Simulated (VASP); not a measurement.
# MgBr2 in VASP: single point with PBEsol

Aim: the single point of MgBr2 with PBEsol.

All numbers are computed with VASP 6.6.1; they aren't measurements. Logs are shortened: lines on timing, memory, paths and dates and some standing lists are left out, and cuts for length are marked.

## 1. The cell of the first run

The cell holds a slab with vacuum, 9 atoms: a = 3.810 Å, b = 3.810 Å, c = 30.650 Å, α = 90.00°, β = 90.00°, γ = 120.00°.

## 2. Single point, PBEsol

POSCAR reads:

```
MgBr2
1.0
    3.8099999998      0.0000000000      0.0000000000
   -1.9049999999      3.2995567882      0.0000000000
    0.0000000000      0.0000000000     30.6500000000
Br Mg
6 3
Direct
    0.3333333333      0.6666666667      0.7461801105
    0.6666666667      0.3333333333      0.6486887163
    0.3333333333      0.6666666667      0.5487080515
    0.6666666667      0.3333333333      0.4512919485
    0.3333333333      0.6666666667      0.3513112837
    0.6666666667      0.3333333333      0.2538198895
    0.0000000000      0.0000000000      0.6973753103
    0.0000000000      0.0000000000      0.5000000000
    0.0000000000      0.0000000000      0.3026246897
```

INCAR.step1 reads:

```
SYSTEM = MgBr2
  PREC = Accurate
  ENCUT = 520
  EDIFF = 1E-7
  ISMEAR = -1
  SIGMA = 0.02
  LREAL = .FALSE.
  LASPH = .TRUE.
  NELM = 100
  ALGO = Normal
  ISIF = 2
  LWAVE = .FALSE.
  LCHARG = .TRUE.
  GGA = PS
  NBANDS = 34
```

KPOINTS.step1 reads:

```
Automatic mesh
0
G
  12 12 1
  0 0 0
```

INCAR.step2 reads:

```
SYSTEM = MgBr2
  PREC = Accurate
  ENCUT = 520
  EDIFF = 1E-7
  ISMEAR = -5
  SIGMA = 0.02
  LREAL = .FALSE.
  LASPH = .TRUE.
  NELM = 100
  ALGO = Normal
  ISIF = 2
  LWAVE = .FALSE.
  LCHARG = .FALSE.
  GGA = PS
  LORBIT = 10
  NEDOS = 2001
  ICHARG = 11
```

KPOINTS.step2 reads:

```
Automatic mesh
0
G
  18 18 1
  0 0 0
```

Potentials or basis: VASP PAW PBE potentials, release 64 (Br, Mg).

Launch:

```sh
$ cat potpaw_PBE.64/Br/POTCAR potpaw_PBE.64/Mg/POTCAR > POTCAR
$ cp INCAR.step1 INCAR
$ cp KPOINTS.step1 KPOINTS
$ mpirun -np 1 vasp_std > vasp.out
$ cp INCAR.step2 INCAR
$ cp KPOINTS.step2 KPOINTS
$ mpirun -np 1 vasp_std > vasp.out
```

OUTCAR:

```text
SYSTEM = MgBr2
   PREC = Accurate
   ENCUT = 520
   EDIFF = 1E-7
   ISMEAR = -5
   LREAL = .FALSE.
   LASPH = .TRUE.
   NELM = 100
   ISIF = 2
   GGA = PS
   LORBIT = 10
   ICHARG = 11

 ion  position               nearest neighbor table
   1  0.333  0.667  0.746-   7 2.66   7 2.66   7 2.66
   2  0.667  0.333  0.649-   7 2.66   7 2.66   7 2.66
   3  0.333  0.667  0.549-   8 2.66   8 2.66   8 2.66
   4  0.667  0.333  0.451-   8 2.66   8 2.66   8 2.66
   5  0.333  0.667  0.351-   9 2.66   9 2.66   9 2.66
   6  0.667  0.333  0.254-   9 2.66   9 2.66   9 2.66
   7  0.000  0.000  0.697-   2 2.66   2 2.66   2 2.66   1 2.66   1 2.66   1 2.66
   8  0.000  0.000  0.500-   3 2.66   4 2.66   3 2.66   4 2.66   4 2.66   3 2.66
   9  0.000  0.000  0.303-   5 2.66   5 2.66   5 2.66   6 2.66   6 2.66   6 2.66

  LATTYP: Found a hexagonal cell.
 ALAT       =     3.8099999998
 C/A-ratio  =     8.0446194230

  Lattice vectors:

 A1 = (   3.8099999998,   0.0000000000,   0.0000000000)
 A2 = (  -1.9049999999,   3.2995567882,   0.0000000000)
 A3 = (   0.0000000000,   0.0000000000,  30.6500000000)

Analysis of symmetry for initial positions (statically):
=====================================================================
 Subroutine PRICEL returns:
 Original cell was already a primitive cell.

 Routine SETGRP: Setting up the symmetry group for a
 hexagonal supercell.

 Subroutine GETGRP returns: Found 12 space group operations
 (whereof 12 operations were pure point group operations)
 out of a pool of 24 trial point group operations.

The static configuration has the point symmetry D_3d.

Analysis of symmetry for dynamics (positions and initial velocities):
=====================================================================
 Subroutine PRICEL returns:
 Original cell was already a primitive cell.

 Routine SETGRP: Setting up the symmetry group for a
 hexagonal supercell.

 Subroutine GETGRP returns: Found 12 space group operations
 (whereof 12 operations were pure point group operations)
 out of a pool of 24 trial point group operations.

The dynamic configuration has the point symmetry D_3d.

 Subroutine INISYM returns: Found 12 space group operations
 (whereof 12 operations are pure point group operations),
 and found     1 'primitive' translations

----------------------------------------------------------------------------------------

                                     Primitive cell

  volume of cell :     385.3107

  direct lattice vectors                    reciprocal lattice vectors
     3.810000000  0.000000000  0.000000000     0.262467192  0.151535504  0.000000000
    -1.905000000  3.299556788  0.000000000     0.000000000  0.303071007  0.000000000
     0.000000000  0.000000000 30.650000000     0.000000000  0.000000000  0.032626427

  length of vectors
     3.810000000  3.810000000 30.650000000     0.303071007  0.303071007  0.032626427

  position of ions in fractional coordinates (direct lattice)
     0.333333333  0.666666667  0.746180110
     0.666666667  0.333333333  0.648688716
     0.333333333  0.666666667  0.548708052
     0.666666667  0.333333333  0.451291948
     0.333333333  0.666666667  0.351311284
     0.666666667  0.333333333  0.253819890
     0.000000000  0.000000000  0.697375310
     0.000000000  0.000000000  0.500000000
     0.000000000  0.000000000  0.302624690

  ion indices of the primitive-cell ions
   primitive index   ion index
                 1           1
                 2           2
                 3           3
                 4           4
                 5           5
                 6           6
                 7           7
                 8           8
                 9           9

----------------------------------------------------------------------------------------

 KPOINTS: Automatic mesh

Automatic generation of k-mesh.
 Grid dimensions read from file:
 generate k-points for:   18   18    1

 Generating k-lattice:

  Cartesian coordinates                     Fractional coordinates (reciprocal lattice)
     0.014581511  0.008418639  0.000000000     0.055555556 -0.000000000  0.000000000
     0.000000000  0.016837278  0.000000000     0.000000000  0.055555556  0.000000000
     0.000000000  0.000000000  0.032626427     0.000000000  0.000000000  1.000000000

  Length of vectors
     0.016837278  0.016837278  0.032626427

  Shift w.r.t. Gamma in fractional coordinates (k-lattice)
     0.000000000  0.000000000  0.000000000

 TETIRR: Found    169 inequivalent tetrahedra from     1944

 Subroutine IBZKPT returns following result:
 ===========================================

 Found     37 irreducible k-points:

 Following reciprocal coordinates:
            Coordinates               Weight
  0.000000  0.000000  0.000000      1.000000
  0.055556  0.000000  0.000000      6.000000
  0.111111  0.000000  0.000000      6.000000
  0.166667  0.000000  0.000000      6.000000
  0.222222  0.000000  0.000000      6.000000
  0.277778  0.000000  0.000000      6.000000
[... 16 lines left out ...]
  0.333333  0.111111  0.000000     12.000000
  0.388889  0.111111  0.000000     12.000000
 [... further k-points ...]
   k-points           NKPTS =     37   k-points in BZ     NKDIM =     37   number of bands    NBANDS=     29
   number of dos      NEDOS =   2001   number of ions     NIONS =      9
   total plane-waves  NPLWV = 188160
   dimension x,y,z NGX =    28 NGY =   28 NGZ =  240
   dimension x,y,z NGXF=    56 NGYF=   56 NGZF=  480
   ions per type =               6   3
   NGX,Y,Z   is equivalent  to a cutoff of  12.22, 12.22, 13.02 a.u.
   NGXF,Y,Z  is equivalent  to a cutoff of  24.44, 24.44, 26.04 a.u.
 SYSTEM =  MgBr2
   PREC   = accura    normal or accurate (medium, high low for compatibility)
   ISTART =      0    job   : 0-new  1-cont  2-samecut
   ICHARG =     11    charge: 1-file 2-atom 10-const
   ISPIN  =      1    spin polarized calculation?
   LNONCOLLINEAR =      F non collinear calculations
   LSORBIT =      F    spin-orbit coupling
   LASPH  =      T    aspherical Exc in radial PAW
   ENCUT  =  520.0 eV  38.22 Ry    6.18 a.u.   7.08  7.08 56.99*2*pi/ulx,y,z
   NELM   =    100;   NELMIN=  2; NELMDL=  0     # of ELM steps
   EDIFF  = 0.1E-06   stopping-criterion for ELM
   LREAL  =      F    real-space projection
   EDIFFG = 0.1E-05   stopping-criterion for IOM
   NSW    =      0    number of steps for IOM
   IBRION =     -1    ionic relax: 0-MD 1-quasi-New 2-CG
   NFREE  =      0    steps in history (QN), initial steepest desc. (CG)
   ISIF   =      2    stress and relaxation
   ISYM   =      2    0-nonsym 1-usesym 2-fastsym
   POTIM  = 0.5000    time-step for ionic-motion
   TEBEG  =    0.0;   TEEND  =   0.0 temperature during run
   PSTRESS=    0.0 pullay stress
   NELECT =      48.0000    total number of electrons
   NUPDOWN=      -1.0000    fix difference up-down
   EMIN   =  10.00;   EMAX   =-10.00  energy-range for DOS
   EFERMI =   0.00;   METHOD = LEGACY
   ISMEAR =    -5;   SIGMA  =   0.02  broadening in eV -4-tet -1-fermi 0-gaus
   EFERMI_NEDOS =   21; number of points for ismear=-14 and -15
   IALGO  =     38    algorithm
   IMIX   =      4    mixing-type and parameters
     AMIX     =   0.40;   BMIX     =  1.00
     AMIX_MAG =   1.60;   BMIX_MAG =  1.00
  volume/ion in A,a.u.               =      42.81       288.91
  Fermi-wavevector in a.u.,A,eV,Ry     =   0.817620  1.545078  9.095530  0.668503
  Thomas-Fermi vector in A             =   1.928101
   LORBIT       =     10    0 simple, 1 ext, 2 COOP (PROOUT), +10 PAW based schemes
   GGA     = PS    functional components
   LHFCALC =     F    Hartree Fock is set to
   AEXX    =    0.0000 exact exchange contribution
   IVDW    =     0    specifies the selected vdW correction
   LEPSILON=     F    determine dielectric tensor
   LRPA    =     F    only Hartree local field effects (RPA)
 non-spin polarized calculation
 Fermi weights with tetrahedron method with Bloechl corrections
  energy-cutoff  :      520.00
  volume of cell :      385.31
 maximum number of plane-waves:     10429

 number of electron      48.0000005 magnetization

 Free energy of the ion-electron system (eV)
  ---------------------------------------------------
  ext. energy  EPLUGINS =         0.00000000
  ---------------------------------------------------
  free energy    TOTEN  =       -29.79910625 eV

  energy without entropy =      -29.79910625  energy(sigma->0) =      -29.79910625

 E-fermi :  -2.6441     XC(G=0):  -5.4811

 val. band max:       -2.6453363003   @ k =   0.0556   0.0556   0.0000
 cond. band min:       1.8043714035   @ k =   0.0000   0.0000   0.0000
 fundamental gap:      4.4497077038
 Fermi energy:        -2.6441457547

 k-point     1 :       0.0000    0.0000    0.0000
  band No.  band energies     occupation
      1     -16.5799      2.00000
      2     -16.5021      2.00000
      3     -16.4277      2.00000
      4     -16.0290      2.00000
      5     -15.9291      2.00000
      6     -15.8565      2.00000
[... 21 lines left out ...]
     28       3.1704      0.00000
     29       3.2102      0.00000

 k-point     2 :       0.0556    0.0000    0.0000
  band No.  band energies     occupation
      1     -16.5639      2.00000
      2     -16.4868      2.00000
      3     -16.4131      2.00000
      4     -16.0194      2.00000
      5     -15.9207      2.00000
      6     -15.8491      2.00000
[... 21 lines left out ...]
     28       3.3102      0.00000
     29       3.3397      0.00000

 k-point     3 :       0.1111    0.0000    0.0000
  band No.  band energies     occupation
      1     -16.5172      2.00000
      2     -16.4419      2.00000
      3     -16.3703      2.00000
      4     -15.9916      2.00000
      5     -15.8964      2.00000
      6     -15.8280      2.00000
[... 21 lines left out ...]
     28       3.6707      0.00000
     29       3.7136      0.00000

 k-point     4 :       0.1667    0.0000    0.0000
  band No.  band energies     occupation
      1     -16.4429      2.00000
      2     -16.3708      2.00000
      3     -16.3027      2.00000
      4     -15.9490      2.00000
      5     -15.8595      2.00000
      6     -15.7963      2.00000
[... 597 lines left out ...]
     28       4.0665      0.00000
     29       4.3521      0.00000

 k-point    23 :       0.3333    0.1111    0.0000
  band No.  band energies     occupation
      1     -15.9890      2.00000
      2     -15.9455      2.00000
      3     -15.9089      2.00000
      4     -15.7473      2.00000
      5     -15.7022      2.00000
      6     -15.6786      2.00000
[... 21 lines left out ...]
     28       4.0195      0.00000
     29       4.3062      0.00000

 k-point    24 :       0.3889    0.1111    0.0000
  band No.  band energies     occupation
      1     -15.9104      2.00000
      2     -15.8747      2.00000
      3     -15.8463      2.00000
      4     -15.7318      2.00000
      5     -15.6968      2.00000
      6     -15.6822      2.00000
[... 21 lines left out ...]
     28       4.0259      0.00000
     29       4.2083      0.00000

 [... further k-points ...]

------------------------ aborting loop because EDIFF is reached ----------------------------------------

  FORCE on cell =-STRESS in cart. coord.  units (eV):
  Direction    XX          YY          ZZ          XY          YZ          ZX
  --------------------------------------------------------------------------------------
  -------------------------------------------------------------------------------------
  Total        0.5982870      0.5982870      1.3636661      0.0000000     -0.0000000     -0.0000000
  in kB        2.4877633      2.4877633      5.6703201      0.0000000     -0.0000000     -0.0000000
  external PRESSURE =       3.5486156 kB  Pullay stress =       0.0000000 kB

 VOLUME and BASIS-vectors are now :
 -----------------------------------------------------------------------------
  energy-cutoff  :      520.00
  volume of cell :      385.31
      direct lattice vectors                 reciprocal lattice vectors
     3.810000000  0.000000000  0.000000000     0.262467192  0.151535504  0.000000000
    -1.905000000  3.299556788  0.000000000     0.000000000  0.303071007  0.000000000
     0.000000000  0.000000000 30.650000000     0.000000000  0.000000000  0.032626427

 POSITION                                       TOTAL-FORCE (eV/Angst)
 -----------------------------------------------------------------------------------
     -0.00000      2.19970     22.87042         0.000000      0.000000      0.057274
      1.90500      1.09985     19.88231         0.000000     -0.000000      0.025996
     -0.00000      2.19970     16.81790        -0.000000     -0.000000     -0.026650
      1.90500      1.09985     13.83210         0.000000      0.000000      0.026650
     -0.00000      2.19970     10.76769        -0.000000      0.000000     -0.025996
      1.90500      1.09985      7.77958        -0.000000     -0.000000     -0.057274
      0.00000      0.00000     21.37455        -0.000000      0.000000      0.029179
      0.00000      0.00000     15.32500        -0.000000      0.000000      0.000000
      0.00000      0.00000      9.27545        -0.000000     -0.000000     -0.029179
 -----------------------------------------------------------------------------------
    total drift:                                0.000000     -0.000000     -0.000000

  FREE ENERGIE OF THE ION-ELECTRON SYSTEM (eV)
  ---------------------------------------------------
  free  energy   TOTEN  =       -29.7991062453 eV

  energy  without entropy=      -29.7991062453  energy(sigma->0) =      -29.79910625

 total charge

# of ion       s       p       d       tot
------------------------------------------
    1        1.601   3.280   0.012   4.892
    2        1.602   3.278   0.013   4.893
    3        1.602   3.277   0.013   4.893
    4        1.602   3.277   0.013   4.893
    5        1.602   3.278   0.013   4.893
    6        1.601   3.280   0.012   4.892
    7        0.136   0.125   0.038   0.298
    8        0.136   0.125   0.038   0.299
    9        0.136   0.125   0.038   0.298
--------------------------------------------------
tot         10.018  20.044   0.188  30.251
```

It took 11 min on 1 thread of AMD EPYC 9R14 (Zen 4), shared host; peak memory 0.59 GiB.

What came out:

```
Valence electrons inside the program's atomic spheres : Br 4.89; Mg 0.30
```

Levels at points of the mesh, in eV from the valence-band top:
| k point | band 22 | band 23 | band 24 | band 25 | band 26 | band 27 |
| --- | --- | --- | --- | --- | --- | --- |
| (0.00, 0.00, 0.00) | -0.11 | -0.11 | -0.04 | 4.45 | 4.84 | 5.36 |
| (0.50, 0.00, 0.00) | -0.69 | -0.58 | -0.49 | 5.25 | 5.27 | 5.34 |

Caveat: there is no dipole correction, which matters where the two faces differ; the PAW data sets were made with another functional, which shifts forces and pressure a little.
